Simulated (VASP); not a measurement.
# EuCo2P2 (I4/mmm) in VASP: single point with PBEsol+U

Aim: the single point of EuCo2P2 with PBEsol+U.

All numbers are computed with VASP 6.6.1; they aren't measurements. Logs are shortened: lines on timing, memory, paths and dates and some standing lists are left out, and cuts for length are marked.

## Step 1: The structure

Symmetry: I4/mmm, No. 139, tetragonal system. Conventional cell: a = 3.706 Å, b = 3.706 Å, c = 10.653 Å, α = 90.00°, β = 90.00°, γ = 90.00°. Eu (site symmetry 4/mmm) is surrounded by 8 P at 3.06 Å and 8 Co at 3.24 Å. Co (site symmetry -4m2) has 4 P at 2.15 Å as nearest neighbours. Around P (site symmetry 4mm) lie 4 Co at 2.15 Å.

The cell is a database's computed one.

## Step 2: Single point, PBEsol+U, collinear spin, twin_end start

Input file INCAR:

```
SYSTEM = EuCo2P2
PREC = Accurate
ENCUT = 520
EDIFF = 1E-6
ISMEAR = -1
SIGMA = 0.1
LREAL = .False.
LASPH = .True.
NELM = 150
ALGO = Normal
ISIF = 2
LWAVE = .False.
LCHARG = .False.
ISPIN = 2
MAGMOM = 7.54 -0.09 -0.09 -0.02 -0.02
LORBIT = 11
LMAXMIX = 6
LDAU = .True.
LDAUTYPE = 2
LDAUL = 3 -1 -1
LDAUU = 6 0 0
LDAUJ = 0 0 0
LDAUPRINT = 1
GGA = PS
NBANDS = 34
KPAR = 4
```

Input file KPOINTS:

```
regular mesh
0
Gamma
  14 14 14
  0 0 0
```

Input file POSCAR:

```
EuCo2P2
1.0
   -1.8529416500      1.8529416500      5.3262564600
    1.8529416500     -1.8529416500      5.3262564600
    1.8529416500      1.8529416500     -5.3262564600
Eu Co P
1 2 2
Direct
    0.0000000000      0.0000000000      0.0000000000
    0.7500000000      0.2500000000      0.5000000000
    0.2500000000      0.7500000000      0.5000000000
    0.6478988200      0.6478988200      0.0000000000
    0.3521011800      0.3521011800      0.0000000000
```

Potentials or basis: VASP PAW PBE potentials, release 64 (Eu, Co, P).

On the command line:

```bash
$ cat potpaw_PBE.64/Eu/POTCAR potpaw_PBE.64/Co/POTCAR potpaw_PBE.64/P/POTCAR > POTCAR
$ mpirun -np 4 vasp_std > vasp.out
```

OUTCAR:

```text
SYSTEM = EuCo2P2
   PREC = Accurate
   ENCUT = 520
   EDIFF = 1E-6
   ISMEAR = -1
   LREAL = .False.
   LASPH = .True.
   NELM = 150
   ISIF = 2
   ISPIN = 2
   LORBIT = 11
   GGA = PS

 ion  position               nearest neighbor table
   1  0.000  0.000  0.000-   4 3.06   4 3.06   4 3.06   5 3.06   4 3.06   5 3.06   5 3.06   5 3.06
                             2 3.24   3 3.24   2 3.24   3 3.24   2 3.24   2 3.24   3 3.24   3 3.24
   2  0.750  0.250  0.500-   5 2.15   4 2.15   5 2.15   4 2.15   3 2.62   3 2.62   3 2.62   3 2.62
                             1 3.24   1 3.24   1 3.24   1 3.24
   3  0.250  0.750  0.500-   5 2.15   4 2.15   5 2.15   4 2.15   2 2.62   2 2.62   2 2.62   2 2.62
                             1 3.24   1 3.24   1 3.24   1 3.24
   4  0.648  0.648  0.000-   3 2.15   2 2.15   2 2.15   3 2.15   1 3.06   1 3.06   1 3.06   1 3.06

   5  0.352  0.352  0.000-   2 2.15   3 2.15   3 2.15   2 2.15   1 3.06   1 3.06   1 3.06   1 3.06

  LATTYP: Found a body centered tetragonal cell.
 ALAT       =     3.7058833000
 C/A-ratio  =     2.8744868787

  Lattice vectors:

 A1 = (  -1.8529416500,   1.8529416500,   5.3262564600)
 A2 = (   1.8529416500,  -1.8529416500,   5.3262564600)
 A3 = (   1.8529416500,   1.8529416500,  -5.3262564600)

Analysis of symmetry for initial positions (statically):
=====================================================================
 Subroutine PRICEL returns:
 Original cell was already a primitive cell.

 Routine SETGRP: Setting up the symmetry group for a
 body centered tetragonal supercell.

 Subroutine GETGRP returns: Found 16 space group operations
 (whereof 16 operations were pure point group operations)
 out of a pool of 16 trial point group operations.

The static configuration has the point symmetry D_4h.

Analysis of symmetry for dynamics (positions and initial velocities):
=====================================================================
[... 207 lines left out ...]
  o =  0.9660  v = -0.9405 -0.0000  0.3397  0.0000 -0.0000  0.0000  0.0000  0.0000  0.0000  0.0000  0.0000  0.0000  0.0000  0.0000      0.0000  0.0000  0.0000  0.0000  0.0000  0.0000  0.0000  0.0000  0.0000  0.0000  0.0000  0.0000  0.0000  0.0000
  o =  0.9663  v =  0.0000  0.0000  0.0000 -0.0000  0.0000 -1.0000  0.0000  0.0000  0.0000  0.0000  0.0000  0.0000  0.0000  0.0000      0.0000  0.0000  0.0000  0.0000  0.0000  0.0000  0.0000  0.0000  0.0000  0.0000  0.0000  0.0000  0.0000  0.0000
  o =  0.9690  v =  0.0000 -0.0000 -0.0000  1.0000 -0.0000 -0.0000  0.0000  0.0000  0.0000  0.0000  0.0000  0.0000  0.0000  0.0000      0.0000  0.0000  0.0000  0.0000  0.0000  0.0000  0.0000  0.0000  0.0000  0.0000  0.0000  0.0000  0.0000  0.0000
  o =  0.9695  v =  0.0000  0.0000 -0.0000 -0.0000 -0.9405  0.0000  0.3397  0.0000  0.0000  0.0000  0.0000  0.0000  0.0000  0.0000      0.0000  0.0000  0.0000  0.0000  0.0000  0.0000  0.0000  0.0000  0.0000  0.0000  0.0000  0.0000  0.0000  0.0000
  o =  0.9695  v =  0.3397 -0.0000  0.9405  0.0000 -0.0000  0.0000  0.0000  0.0000  0.0000  0.0000  0.0000  0.0000  0.0000  0.0000      0.0000  0.0000  0.0000  0.0000  0.0000  0.0000  0.0000  0.0000  0.0000  0.0000  0.0000  0.0000  0.0000  0.0000

 number of electron      44.9999995 magnetization       7.7423368

 Free energy of the ion-electron system (eV)
  ---------------------------------------------------
  ext. energy  EPLUGINS =         0.00000000
  ---------------------------------------------------
  free energy    TOTEN  =       -42.64515941 eV

  energy without entropy =      -42.52199637  energy(sigma->0) =      -42.58357789

 E-fermi :   8.2391     XC(G=0): -12.0642

 val. band max:        8.2390276047   @ k =   0.4286   0.2857   0.1429
 cond. band min:       8.2392045580   @ k =  -0.0714  -0.1429   0.0714
 fundamental gap:      0.0001769534
 Fermi energy:         8.2390763338

 spin component 1

 k-point     1 :       0.0000    0.0000    0.0000
  band No.  band energies     occupation
      1     -31.7721      1.00000
      2     -10.8408      1.00000
      3     -10.6034      1.00000
      4     -10.6034      1.00000
      5      -5.1736      1.00000
      6      -2.3758      1.00000
[... 1769 lines left out ...]
     33      17.1330      0.00000
     34      17.3592      0.00000

 [... further k-points ...]
[... 5 lines left out ...]
  --------------------------------------------------------------------------------------
  -------------------------------------------------------------------------------------
  Total        3.0710594      3.0710594      3.3998183      0.0000000     -0.0000000     -0.0000000
  in kB       67.2656348     67.2656348     74.4664647      0.0000000     -0.0000000     -0.0000000
  external PRESSURE =      69.6659114 kB  Pullay stress =       0.0000000 kB

 VOLUME and BASIS-vectors are now :
 -----------------------------------------------------------------------------
  energy-cutoff  :      520.00
  volume of cell :       73.15
      direct lattice vectors                 reciprocal lattice vectors
    -1.852941650  1.852941650  5.326256460     0.000000000  0.269841201  0.093874563
     1.852941650 -1.852941650  5.326256460     0.269841201  0.000000000  0.093874563
     1.852941650  1.852941650 -5.326256460     0.269841201  0.269841201  0.000000000

 POSITION                                       TOTAL-FORCE (eV/Angst)
 -----------------------------------------------------------------------------------
      0.00000      0.00000      0.00000        -0.000000     -0.000000     -0.000000
      0.00000      1.85294      2.66313        -0.000000     -0.000000     -0.000000
      1.85294      0.00000      2.66313        -0.000000     -0.000000     -0.000000
      0.00000      0.00000      6.90175         0.000000      0.000000     -0.967811
      0.00000      0.00000      3.75076         0.000000      0.000000      0.967811
 -----------------------------------------------------------------------------------
    total drift:                                0.000000     -0.000000      0.000000

  FREE ENERGIE OF THE ION-ELECTRON SYSTEM (eV)
  ---------------------------------------------------
  free  energy   TOTEN  =       -42.6451594051 eV

  energy  without entropy=      -42.5219963700  energy(sigma->0) =      -42.58357789

 total charge

# of ion       s       p       d       f       tot
--------------------------------------------------
    1        2.029   5.745   0.398   6.737  14.909
    2        0.493   0.671   7.576   0.000   8.740
    3        0.493   0.671   7.576   0.000   8.740
    4        1.028   1.493   0.000   0.000   2.521
    5        1.028   1.493   0.000   0.000   2.521
--------------------------------------------------
tot          5.071  10.073  15.549   6.737  37.431

 magnetization (x)

# of ion       s       p       d       f       tot
--------------------------------------------------
    1       -0.011  -0.095   0.093   6.710   6.697
    2        0.003   0.001   0.328   0.000   0.332
    3        0.003   0.001   0.328   0.000   0.332
    4       -0.006  -0.010   0.000   0.000  -0.016
    5       -0.006  -0.010   0.000   0.000  -0.016
--------------------------------------------------
tot         -0.017  -0.113   0.749   6.710   7.329
```

OSZICAR:

```text
N       E                     dE             d eps       ncg     rms          rms(c)
DAV:   1     0.309733856259E+03    0.30973E+03   -0.17608E+04 45150   0.507E+03
DAV:   2     0.184278563108E+02   -0.29131E+03   -0.25221E+03 39762   0.457E+02
DAV:   3    -0.359860292383E+02   -0.54414E+02   -0.51976E+02 45328   0.173E+02
DAV:   4    -0.414219569232E+02   -0.54359E+01   -0.53561E+01 61012   0.501E+01
[... 18 lines left out ...]
DAV:  23    -0.426451647267E+02   -0.23973E-04   -0.17744E-04 59784   0.234E-01    0.153E-01
DAV:  24    -0.426451608276E+02    0.38991E-05   -0.57048E-05 65072   0.140E-01    0.928E-02
DAV:  25    -0.426451625016E+02   -0.16741E-05   -0.76270E-06 44740   0.473E-02    0.769E-02
DAV:  26    -0.426451590568E+02    0.34448E-05   -0.14333E-05 52016   0.131E-01    0.290E-02
DAV:  27    -0.426451594051E+02   -0.34826E-06   -0.23437E-06 33328   0.272E-02
   1 F= -.42645159E+02 E0= -.42583578E+02  d E =-.123163E+00  mag=     7.7424
```

stdout:

```text
POSCAR found type information on POSCAR EuCoP
 POSCAR found :  3 types and       5 ions
 scaLAPACK will be used
 -----------------------------------------------------------------------------
|                                                                             |
|                                                                             |
|     You enforced a specific xc type in the INCAR file but a different       |
|     I HOPE YOU KNOW WHAT YOU ARE DOING!                                     |
|                                                                             |
 -----------------------------------------------------------------------------

 LDA part: xc-table for (Slater+PW92), standard interpolation
 POSCAR, INCAR and KPOINTS ok, starting setup
 FFT: planning ... GRIDC
 FFT: planning ... GRID_SOFT
 FFT: planning ... GRID
 WAVECAR not read
 entering main loop
```

It took 17 min on 4 MPI ranks of Intel Xeon Platinum 8488C (Sapphire Rapids), shared host; peak memory 1.2 GiB.

Results:

* Free energy: -42.6452 eV
* Pressure: 7.0 GPa
* Largest force: 0.968 eV/Å
* Band gap on the k mesh: none (metal or under the smearing width)
* Net moment: 7.74 μB per cell
* Site moments: Eu +6.70; Co +0.33; P -0.02 μB
* Valence electrons inside the program's atomic spheres: Eu 14.91; Co 8.74; P 2.52

Forces on the atoms (eV/Å):
```
Eu   0.000  0.000  0.000
Co   0.000  0.000  0.000
Co   0.000  0.000  0.000
P    0.000  0.000 -0.968
P    0.000  0.000  0.968
```

Eigenvalues of the final occupation matrices:
```
    site  spin  trace                         eigenvalues
site 1 f     1   6.73  0.93 0.97 0.97 0.97 0.97 0.97 0.97
site 1 f     2   0.01  0.00 0.00 0.00 0.00 0.00 0.00 0.00
```

Caveat: the PAW data sets were made with another functional, which shifts forces and pressure a little; spin-orbit coupling is left out, which moves the levels of the heavy elements.
